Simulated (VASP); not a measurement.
# Si30B (a cell with a defect) in VASP: a series of runs, part 2 of 2

VASP 6.6.1.

### 3 Electric field gradients, PBE, collinear spin

INCAR reads:

```
  PREC = Accurate
  ENCUT = 420
  EDIFF = 1E-8
  ISMEAR = 0
  SIGMA = 0.01
  LREAL = F
  LASPH = T
  NELM = 200
  ALGO = Normal
  ISIF = 2
  LWAVE = F
  LCHARG = F
  ISPIN = 2
  MAGMOM = 0.01 0.01 0.02 0.02 0.02 0.01 0.01 0.01 0.03 0.03 0.01 0.02 0.02 0.02 0.03 0.02 0 0.02 0.03 0.02 0.02 0 0 0.02 0.02 0.02 0.02 0.03 0.03 0.02 0.09
  LORBIT = 11
  NUPDOWN = 1.0
  GGA = PE
  LEFG = T
  NELECT = 121.0
  NBANDS = 86
  GGA_COMPAT = F
```

KPOINTS reads:

```
Automatic mesh
0
Gamma
  1 1 1
  0.25 0.25 0.25
```

POSCAR reads:

```
Si30B
1.0
   -5.4700139511      5.4700139511      5.4700139511
    5.4700139511     -5.4700139511      5.4700139511
    5.4700139511      5.4700139511     -5.4700139511
Si B
30 1
Direct
    0.0000000000      0.0000000000      0.2500000000
    0.0000000000      0.2500000000      0.0000000000
    0.0000000000      0.5000000000      0.7500000000
    0.0000000000      0.7500000000      0.5000000000
    0.2500000000      0.0000000000      0.0000000000
    0.2500000000      0.2500000000      0.7500000000
    0.2500000000      0.7500000000      0.2500000000
    0.5000000000      0.0000000000      0.7500000000
    0.5000000000      0.2500000000      0.5000000000
    0.5000000000      0.5000000000      0.2500000000
    0.5000000000      0.7500000000      0.0000000000
    0.7500000000      0.0000000000      0.5000000000
    0.7500000000      0.2500000000      0.2500000000
    0.7500000000      0.5000000000      0.0000000000
    0.7500000000      0.7500000000      0.7500000000
    0.0000000000      0.0000000000      0.5000000000
    0.0000000000      0.2500000000      0.2500000000
    0.0000000000      0.5000000000      0.0000000000
    0.0000000000      0.7500000000      0.7500000000
    0.2500000000      0.0000000000      0.2500000000
    0.2500000000      0.2500000000      0.0000000000
    0.2500000000      0.5000000000      0.7500000000
    0.2500000000      0.7500000000      0.5000000000
    0.5000000000      0.0000000000      0.0000000000
    0.5000000000      0.2500000000      0.7500000000
    0.5000000000      0.7500000000      0.2500000000
    0.7500000000      0.0000000000      0.7500000000
    0.7500000000      0.2500000000      0.5000000000
    0.7500000000      0.5000000000      0.2500000000
    0.7500000000      0.7500000000      0.0000000000
    0.5000000000      0.5000000000      0.5000000000
```

Potentials or basis: VASP PAW PBE potentials, release 64 (Si, B).

Launch:

```sh
$ cat potpaw_PBE.64/Si/POTCAR potpaw_PBE.64/B/POTCAR > POTCAR
$ mpirun -np 1 vasp_std > vasp.out
```

OUTCAR:

```text
PREC = Accurate
   ENCUT = 420
   EDIFF = 1E-8
   ISMEAR = 0
   LREAL = F
   LASPH = T
   NELM = 200
   ISIF = 2
   ISPIN = 2
   LORBIT = 11
   NUPDOWN = 1.0
   GGA = PE
   NELECT = 121.0

 ion  position               nearest neighbor table
   1  0.000  0.000  0.250-  16 2.37  17 2.37  20 2.37  30 2.37
   2  0.000  0.250  0.000-  17 2.37  18 2.37  21 2.37  27 2.37
   3  0.000  0.500  0.750-  18 2.37  19 2.37  22 2.37  28 2.37
   4  0.000  0.750  0.500-  16 2.37  19 2.37  23 2.37  29 2.37
   5  0.250  0.000  0.000-  19 2.37  20 2.37  21 2.37  24 2.37
   6  0.250  0.250  0.750-  16 2.37  21 2.37  22 2.37  25 2.37
[... 8 lines left out ...]
  15  0.750  0.750  0.750-  19 2.37  27 2.37  30 2.37  31 2.37
  16  0.000  0.000  0.500-   1 2.37   4 2.37   6 2.37  12 2.37
  17  0.000  0.250  0.250-   1 2.37   2 2.37  13 2.37
  18  0.000  0.500  0.000-   2 2.37   3 2.37   7 2.37  14 2.37
[... 554 lines left out ...]
 ion       Cq(MHz)       eta       Q (mb)
----------------------------------------------------------------------
   1       0.038       0.307       1.000
   2       0.038       0.307       1.000
   3       0.030       0.553       1.000
   4       0.030       0.553       1.000
   5      -0.035       0.400       1.000
   6       0.038       0.307       1.000
[... 23 lines left out ...]
  30       0.034       0.471       1.000
  31       0.069       0.000       1.000
----------------------------------------------------------------------

 total charge

# of ion       s       p       d       tot
------------------------------------------
    1        0.744   0.916   0.000   1.660
    2        0.744   0.916   0.000   1.660
    3        0.744   0.916   0.000   1.660
    4        0.744   0.916   0.000   1.660
    5        0.744   0.913   0.000   1.658
    6        0.744   0.916   0.000   1.660
[... 23 lines left out ...]
   30        0.745   0.914   0.000   1.659
   31        0.704   0.720   0.000   1.424
--------------------------------------------------
tot         23.165  27.696   0.000  50.861

 magnetization (x)

# of ion       s       p       d       tot
------------------------------------------
    1       -0.000   0.007   0.000   0.007
    2       -0.000   0.007   0.000   0.007
    3        0.000   0.015   0.000   0.015
    4        0.000   0.015   0.000   0.015
    5        0.000   0.016   0.000   0.016
    6       -0.000   0.007   0.000   0.007
[... 23 lines left out ...]
   30        0.000   0.013   0.000   0.013
   31        0.004   0.059   0.000   0.063
--------------------------------------------------
tot          0.007   0.446   0.000   0.453
```

OSZICAR:

```text
N       E                     dE             d eps       ncg     rms          rms(c)
DAV:   1     0.248529469532E+03    0.24853E+03   -0.39879E+04   344   0.970E+02
DAV:   2    -0.147213343322E+03   -0.39574E+03   -0.37198E+03   412   0.159E+02
[... 13 lines left out ...]
DAV:  16    -0.171932151713E+03   -0.60925E-06   -0.28095E-07   424   0.144E-03    0.125E-03
DAV:  17    -0.171932152223E+03   -0.51065E-06   -0.11749E-07   392   0.953E-04    0.572E-04
DAV:  18    -0.171932152077E+03    0.14604E-06   -0.43935E-08   360   0.568E-04    0.275E-04
DAV:  19    -0.171932152044E+03    0.33611E-07   -0.28805E-09   208   0.177E-04    0.119E-04
DAV:  20    -0.171932152059E+03   -0.15181E-07   -0.91670E-10   208   0.934E-05    0.468E-05
DAV:  21    -0.171932152059E+03   -0.48294E-09   -0.18570E-10   208   0.395E-05
   1 F= -.17193215E+03 E0= -.17192933E+03  d E =-.564190E-02  mag=     1.0000
```

Run time: 3.7 min. Hardware: 1 thread of Intel Xeon Platinum 8375C at 2.90GHz (Ice Lake), shared host; peak memory 0.77 GiB.

Results:

```yaml
Free_energy: -171.9322 eV
Largest_force: 2.289 eV/Å
Net_moment: 1.00 μB per cell
Site_moments: Si +0.01, +0.02, +0.03, -0.00 (each value once); B +0.06 μB
Largest_electric_field_gradient_by_atom: Si +15.8, +12.4, -14.3, +25.1, +14.3, +81.1, +9.5, +13.9 (each value once); B +28.6 V/Å²
Valence_electrons_inside_the_program's_atomic_spheres: Si 1.66, 1.61, 1.59 (each value once); B 1.42
```

Forces in eV/Å, atoms in the order of the input:
```
Si   0.129  0.314  0.215
Si   0.129  0.215  0.314
Si  -0.233 -0.121  0.233
Si  -0.233  0.233 -0.121
Si   0.056  0.119  0.119
Si  -0.314 -0.129  0.215
Si  -0.314  0.215 -0.129
Si  -0.215  0.314 -0.129
Si   1.091 -1.091  0.775
Si   1.091  0.775 -1.091
Si  -0.215 -0.129  0.314
Si  -0.119  0.119 -0.056
Si   0.121  0.233  0.233
Si  -0.119 -0.056  0.119
Si  -0.775 -1.091 -1.091
Si   0.080 -0.080  0.223
Si  -0.026 -0.142 -0.142
Si   0.080  0.223 -0.080
Si  -0.147 -0.187 -0.187
Si   0.262 -0.096 -0.051
Si   0.262 -0.051 -0.096
Si   0.142  0.026 -0.142
Si   0.142 -0.142  0.026
Si  -0.223 -0.080 -0.080
Si   0.096 -0.262 -0.051
Si   0.096 -0.051 -0.262
Si   0.051 -0.096 -0.262
Si   0.187 -0.187  0.147
Si   0.187  0.147 -0.187
Si   0.051 -0.262 -0.096
B   -1.321  1.321  1.321
```

Electric field gradients, principal values (V/Å²):
| atom | least | middle | greatest (by size) |
| --- | --- | --- | --- |
| 1 Si | -5.485 | -10.350 | 15.835 |
| 2 Si | -5.485 | -10.350 | 15.835 |
| 3 Si | -2.774 | -9.637 | 12.411 |
| 4 Si | -2.774 | -9.637 | 12.411 |
| 5 Si | 4.285 | 9.988 | -14.273 |
| 6 Si | -5.485 | -10.350 | 15.835 |
| 7 Si | -5.485 | -10.350 | 15.835 |
| 8 Si | -5.485 | -10.350 | 15.835 |
| 9 Si | -9.267 | -15.817 | 25.085 |
| 10 Si | -9.267 | -15.817 | 25.085 |
| 11 Si | -5.485 | -10.350 | 15.835 |
| 12 Si | 4.285 | 9.989 | -14.273 |
| 13 Si | -2.773 | -9.637 | 12.411 |
| 14 Si | 4.285 | 9.989 | -14.273 |
| 15 Si | -9.267 | -15.817 | 25.084 |
| 16 Si | -4.549 | -9.725 | 14.274 |
| 17 Si | -38.874 | -42.262 | 81.136 |
| 18 Si | -4.549 | -9.725 | 14.274 |
| 19 Si | -3.773 | -5.742 | 9.515 |
| 20 Si | -3.680 | -10.230 | 13.910 |
| 21 Si | -3.680 | -10.230 | 13.910 |
| 22 Si | -38.875 | -42.262 | 81.137 |
| 23 Si | -38.875 | -42.262 | 81.137 |
| 24 Si | -4.549 | -9.725 | 14.273 |
| 25 Si | -3.680 | -10.230 | 13.910 |
| 26 Si | -3.680 | -10.230 | 13.910 |
| 27 Si | -3.679 | -10.230 | 13.909 |
| 28 Si | -3.774 | -5.742 | 9.516 |
| 29 Si | -3.774 | -5.742 | 9.516 |
| 30 Si | -3.679 | -10.230 | 13.909 |
| 31 B | -14.317 | -14.318 | 28.635 |

Caveat: the k points lie up to 0.81 Å⁻¹ apart, too coarse for converged energies, forces and pressures; the cell carries a net charge on a neutralising background, which shifts energy and pressure; without QUAD_EFG the Cq values of the log hold for a quadrupole moment of 1 mb, not for the nuclei; the total moment is fixed, so each spin has its own Fermi level and the state may be an excited one.
